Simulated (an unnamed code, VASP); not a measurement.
# BiBrO in two plane-wave programs, part 2 of 2

Wanted: the spread between two codes on one cell, functional and k mesh. The cell is taken from a series of runs on this material, whose earlier steps may have relaxed, scaled, displaced or heated it; both programs get it as it stands.

VASP 6.6.1 and the unnamed code.

So far. Step 2 (VASP: single point, PBE): The run ends at a pressure of -5.96 GPa, with forces up to 1.8 eV/Å.

## (3) the unnamed code: single point, PBE

Level of this step: the unnamed code beside VASP: Kohn-Sham DFT, plane waves, PBE (unnamed code).

Unnamed-code runs on PAW files that the input asks for by source.

The same cell, functional, mesh and smearing now go to the unnamed code, which takes its cutoff from its data sets.

input.yaml reads:

```yaml
crystal:
  lattice:
    - [3.9491422789, 3.9491422789, 0.0]
    - [3.9491422789, -3.9491422789, 0.0]
    - [0.0, 0.0, -9.2910060882]
  atoms:
    - { symbol: Bi, position: [0.25, 0.75, 0.846] }
    - { symbol: Bi, position: [0.75, 0.25, 0.846] }
    - { symbol: Bi, position: [0.25, 0.25, 0.154] }
    - { symbol: Bi, position: [0.75, 0.75, 0.154] }
    - { symbol: Br, position: [0.25, 0.75, 0.347] }
    - { symbol: Br, position: [0.75, 0.25, 0.347] }
    - { symbol: Br, position: [0.25, 0.25, 0.653] }
    - { symbol: Br, position: [0.75, 0.75, 0.653] }
    - { symbol: O, position: [0.0, 0.0, 0.0] }
    - { symbol: O, position: [0.5, 0.5, 0.0] }
    - { symbol: O, position: [0.5, 0.0, 0.0] }
    - { symbol: O, position: [0.0, 0.5, 0.0] }
kpoints:
  mp_grid: { grid: [4, 4, 4] }
scf:
  occupations: { method: fermi_dirac, width: 0.02 }
  n_extra_bands: 10
hamiltonian:
  xc: pbe
  pseudopotentials: { kind: paw, source: dft }
output:
  forces: true
  core_levels:
    shells: { Bi: ["4f"], Br: ["3d"] }
    counted_from: conduction_bottom
    add_spin: false
```

Command:

```sh
> dft run input.yaml --threads 4 --pin off --max-ram 14336MiB --backend cpu --events-out ev --progress --plain --runs-dir out
```

Numbers of over 12 decimals in the logs are rounded to 6 here.

The log of the run:

```text
scf.n_extra_bands = 10 over 92 filled bands (N_el = 184.0): the run solves 102 bands
Engine: dft, aarch64-unknown-linux-gnu
Pseudopotentials: kind: paw
Pseudopotential: Bi, paw, valence charge 23, recommended cutoff 500 eV (normal), Bi.paw
Pseudopotential: Br, paw, valence charge 17, recommended cutoff 680 eV (normal), Br.paw
Pseudopotential: O, paw, valence charge 6, recommended cutoff 930 eV (normal), O.paw
Functional definition: PBE
  parameter kappa = 0.804
  parameter beta = 0.066725
  exchange = pbe_x(kappa = kappa, mu = beta*pi^2/3)
  correlation = pbe_c(beta = beta)
Crystal: 12 atoms, lattice volume = 289.800 Å³
Basis set: ecut = 930 eV, 18591 PW (Γ), exchange–correlation on 128×128×216 points (8 copies of the dense FFT grid, shifted against one another)
Bands: 102, of which v1, the nominal top of the filled ones, is band 92 counted from 1 (91 counted from 0)
Symmetry: 32 space group operations
Space group: P4/nmm (ITA 129), of the structure as read, at distance tolerance 6.6e-5 Å
k-points: 18 of 64
Non-local potential: Bi, projectors of the file, l = 0: 3, l = 1: 3, l = 2: 3, l = 3: 2
Non-local potential: Br, projectors of the file, l = 0: 2, l = 1: 2, l = 2: 3, l = 3: 1
Non-local potential: O, projectors of the file, l = 0: 2, l = 1: 2, l = 2: 1
PAW form: soft (Blöchl's): semilocal exchange-correlation on the pseudo side does not see the compensation charge
PAW one-centre angular grid: Bi, 590 points (default); XC on 64 Gauss nodes
PAW one-centre angular grid: Br, 590 points (default); XC on 64 Gauss nodes
PAW one-centre angular grid: O, 110 points (default); XC on 64 Gauss nodes
Initial density: superposition of atomic densities (chi_scale 0.1, normalization cell, long waves kept (reshape's long-wave potential 0.56 eV rms))
Initial wavefunctions: pseudopotential atomic-orbital guess
Functional: x = pbe(κ = 0.804, μ = 0.219515), c = pbe(β = 0.066725)
SCF iter   1: F=—  HF=-91120.942112 eV  |F-HF|=—  |Δ(HF+E_count)|=         —  Δρ=6.89e-2  dr2=4.04e1  ethr=3.10e-3  ⟨swp⟩=6.0  Hψ=6525  notcnv=0
preconditioner: auto → Resta (q_TF=auto, 2.529 Å⁻¹)  ε∞=5.3  [insulator: Δε(μ)=0.473 eV  Ē_g=8.830 eV  σ=0.020 eV  W_gap=1.00  n_scr=74 (ndim 8)  ℏωp=18.4 eV  f_vac=0.104  D(μ)=0.00/eV (n_scr^D=0)  ε∞_Penn≈5.3]
SCF iter   2: F=—  HF=-91114.915126 eV  |F-HF|=—  |Δ(HF+E_count)|=    6.03e0  Δρ=4.02e-2  dr2=3.70e0  ethr=3.10e-3  ⟨swp⟩=3.1  Hψ=3419  notcnv=0  defer=81
SCF iter   3: F=—  HF=-91114.202275 eV  |F-HF|=—  |Δ(HF+E_count)|=   7.13e-1  Δρ=1.83e-2  dr2=1.04e0  ethr=2.01e-3  ⟨swp⟩=2.6  Hψ=2963  notcnv=0  defer=91
SCF iter   4: F=—  HF=-91114.038519 eV  |F-HF|=—  |Δ(HF+E_count)|=   1.64e-1  Δρ=8.75e-3  dr2=1.55e-1  ethr=5.64e-4  ⟨swp⟩=2.1  Hψ=2293  notcnv=0  defer=91
SCF iter   5: F=—  HF=-91114.044337 eV  |F-HF|=—  |Δ(HF+E_count)|=   5.82e-3  Δρ=2.82e-3  dr2=2.29e-2  ethr=8.40e-5  ⟨swp⟩=2.1  Hψ=3232  notcnv=0  defer=90
SCF iter   6: F=—  HF=-91114.048783 eV  |F-HF|=—  |Δ(HF+E_count)|=   4.45e-3  Δρ=6.46e-4  dr2=1.63e-3  ethr=1.24e-5  ⟨swp⟩=3.0  Hψ=3492  notcnv=0  defer=90
SCF iter   7: F=—  HF=-91114.049978 eV  |F-HF|=—  |Δ(HF+E_count)|=   1.20e-3  Δρ=2.53e-4  dr2=2.36e-4  ethr=8.87e-7  ⟨swp⟩=2.9  Hψ=3216  notcnv=0  defer=90
SCF iter   8: F=—  HF=-91114.050312 eV  |F-HF|=—  |Δ(HF+E_count)|=   3.33e-4  Δρ=5.53e-5  dr2=1.21e-5  ethr=1.28e-7  ⟨swp⟩=2.0  Hψ=2363  notcnv=0  defer=90
SCF iter   9: F=—  HF=-91114.050302 eV  |F-HF|=—  |Δ(HF+E_count)|=   9.91e-6  Δρ=1.85e-5  dr2=1.30e-6  ethr=6.55e-9  ⟨swp⟩=2.0  Hψ=2363  notcnv=0  defer=90
SCF iter  10: F=-91114.050304 eV  HF=-91114.050303 eV  |F-HF|=4.58e-8  |Δ(HF+E_count)|=   1.87e-6  Δρ=4.33e-6  dr2=8.02e-8  ethr=5.43e-11  ⟨swp⟩=10.9  Hψ=9409  notcnv=0
SCF 1 converged in 10 iterations: F = -91114.050304 eV  dr2 = 8.02e-8
  greatest PAW one-centre occupation: 1.000 electrons in one spin orbital (limit 2), on the Bi atom at site 3 (counted from 0), in its partial waves of l = 0
── core hole 1/2: 4f of Bi 0 ──
── 4f of Bi 0: 159.476 eV over the cell without the hole, in 11 iterations ──
── core hole 2/2: 3d of Br 4 ──
── 3d of Br 4: 68.565 eV over the cell without the hole, in 10 iterations ──
SCF converged after 10 iterations
Free energy (F): -91114.050304 eV
Harris-Foulkes:  -91114.050303 eV  (|F-HF|=4.58e-8)
Internal energy: -91114.050304 eV  (E = F + TS)
E sigma→0 (E₀):  -91114.050304 eV
Fermi energy:    8.262007 eV
--- Per-component energies (eV) ---
  E_band       = -5719.794363
  E_kinetic    = 4156.264873
  E_local      = -39606.598605  (includes V_loc(G=0)·N_el)
  E_nonlocal   = 3130.223261
  E_hartree    = 14638.113412
  E_xc         = -4023.839196
  E_vxc        = -2117.611545  (∫ρ·V_xc dr)
  E_paw        = -48438.505370  (= ΣΔE_a)
  E_vpaw       = -558.277919  (= ΣTr[D̂ρ^β])
  E_aug_tail   = -0.000101  (compensation charges beyond the density's cutoff)
  E_ewald      = -20969.708577
  E_smearing   = -0.000000  (= −TS)
  E_closure    = -0.000000  (closes the sum)
  Σ components = -91114.050304   (vs F -91114.050304, Δ=0.00e0)
--- Forces (eV/Å), atoms counted from 1 ---
  atom   1  Bi    -0.00000000     0.00000000    -1.86622283
  atom   2  Bi    -0.00000000     0.00000000    -1.86622283
  atom   3  Bi     0.00000000    -0.00000000     1.86622283
  atom   4  Bi     0.00000000     0.00000000     1.86622283
  atom   5  Br     0.00000000    -0.00000000     0.68206353
  atom   6  Br     0.00000000    -0.00000000     0.68206353
  atom   7  Br    -0.00000000    -0.00000000    -0.68206353
  atom   8  Br    -0.00000000    -0.00000000    -0.68206353
  atom   9  O     -0.00000000     0.00000000     0.00000000
  atom  10  O     -0.00000000     0.00000000     0.00000000
  atom  11  O      0.00000000    -0.00000000    -0.00000000
  atom  12  O      0.00000000    -0.00000000    -0.00000000
  max |Σ_I F_I| component: 4.44e-16 eV/Å
--- Band table (eV; the first three rows and the last of 18) ---
  k-point 0: bands = [... 88 lower, 6.7267, 6.7819, 6.9598, 6.9598, 9.4479, 9.6252, 9.6252, 10.3884, ... 6 higher]
  k-point 1: bands = [... 88 lower, 6.7480, 6.7913, 6.9598, 6.9598, 9.4829, 9.7998, 9.7998, 10.2070, ... 6 higher]
  k-point 2: bands = [... 88 lower, 6.7734, 6.7977, 6.9598, 6.9598, 9.5626, 9.9878, 9.9946, 9.9946, ... 6 higher]
  k-point 17: bands = [... 88 lower, 6.8693, 6.8693, 6.8693, 6.8693, 10.6738, 10.6738, 10.6738, 10.6738, ... 6 higher]
--- Core levels from the conduction bottom, as differences alone (as output.core_levels.counted_from types it; a hole's nearest image at 5.6 Å) ---
  the holes have no spin, as output.core_levels.add_spin types it
  atom         alike  shell      binding/eV   shift/eV difference/eV images/eV   SCF
  Bi 0             4     4f               –     +0.000       159.476         –    11
  Br 4             4     3d               –     +0.000        68.565         –    10
  the dataset of Bi with a 4f hole: scattering error 0.007 eV; free atom: Dirac core, large and small components
  the two lines of Bi's 4f: 4f5/2 +3.001 eV and 4f7/2 -2.251 eV off its levels, 3 : 4 in strength
  the dataset of Br with a 3d hole: scattering error 0.001 eV; free atom: Dirac core, large and small components
  the two lines of Br's 3d: 3d3/2 +0.616 eV and 3d5/2 -0.411 eV off its levels, 2 : 3 in strength
```

The job ended after 2.6 min (4 threads of Arm Neoverse V1, shared host; peak memory 3.2 GiB).

The column dr2 measures how far the density is from self-consistency, as an energy; F and HF (Harris–Foulkes) agree once it is small.

## (4) Comparison

Known differences besides the potentials themselves: the data sets hold 184 valence electrons in the unnamed code (on PAW files that the input asks for by source) and 112 in VASP; the cutoff is 930 eV in the unnamed code and 520 eV in VASP. Total energies have different zeros and are not compared.

Compared:

| quantity | unnamed code | VASP | difference |
| --- | --- | --- | --- |
| gap on the k mesh (eV) | 2.407 | 2.401 | +0.006 |

Forces on 7 of the 12 atoms, those with the largest forces and the largest differences (eV/Å; atoms numbered as in POSCAR):

| atom | unnamed code x, y, z | VASP x, y, z |
| --- | --- | --- |
| Bi1 | 0.000, 0.000, -1.866 | 0.000, 0.000, -1.843 |
| Bi2 | 0.000, 0.000, -1.866 | 0.000, 0.000, -1.843 |
| Bi3 | 0.000, 0.000, 1.866 | 0.000, 0.000, 1.843 |
| Bi4 | 0.000, 0.000, 1.866 | 0.000, 0.000, 1.843 |
| Br5 | 0.000, 0.000, 0.682 | 0.000, 0.000, 0.683 |
| Br6 | 0.000, 0.000, 0.682 | 0.000, 0.000, 0.683 |
| Br7 | 0.000, 0.000, -0.682 | 0.000, 0.000, -0.683 |

The forces differ by 7.8 meV/Å r.m.s., which is 1.2 % of the r.m.s. force of 0.655 eV/Å (both taken over all components). A gap on the mesh is an upper bound, since the band edges may lie between its points; neither run holds spin-orbit coupling, which can move the band edges of a compound of Bi.

## (5) Outcome

```
r.m.s. force difference (single point, PBE) : 1.2 % of the r.m.s. force
```

The r.m.s. force difference is 1.2 % of the r.m.s. force (single point, PBE), within the 3 % picked in this series as the mark of a large difference. The data sets hold unlike numbers of valence electrons (184 in the unnamed code and 112 in VASP), so part of the differences may come from the potentials. Such differences can come from data sets, numerical settings and the points named under the comparisons, not from the functional's error against experiment.

[Lines on the potential files, build, host, timing and source positions are cut from VASP's logs without a mark.]

[Logs are printed without paths, hosts, clocks, repeated set-up lines and the standing remarks that a program may print on its own settings, such as how far it seeks lower states.]

[Hosts, paths, dates, database ids (printed as entryN), source tags and the programs' standing remarks are cut or masked in the printed files.]

[VASP runs that did not converge can be left out without a line of their own.]
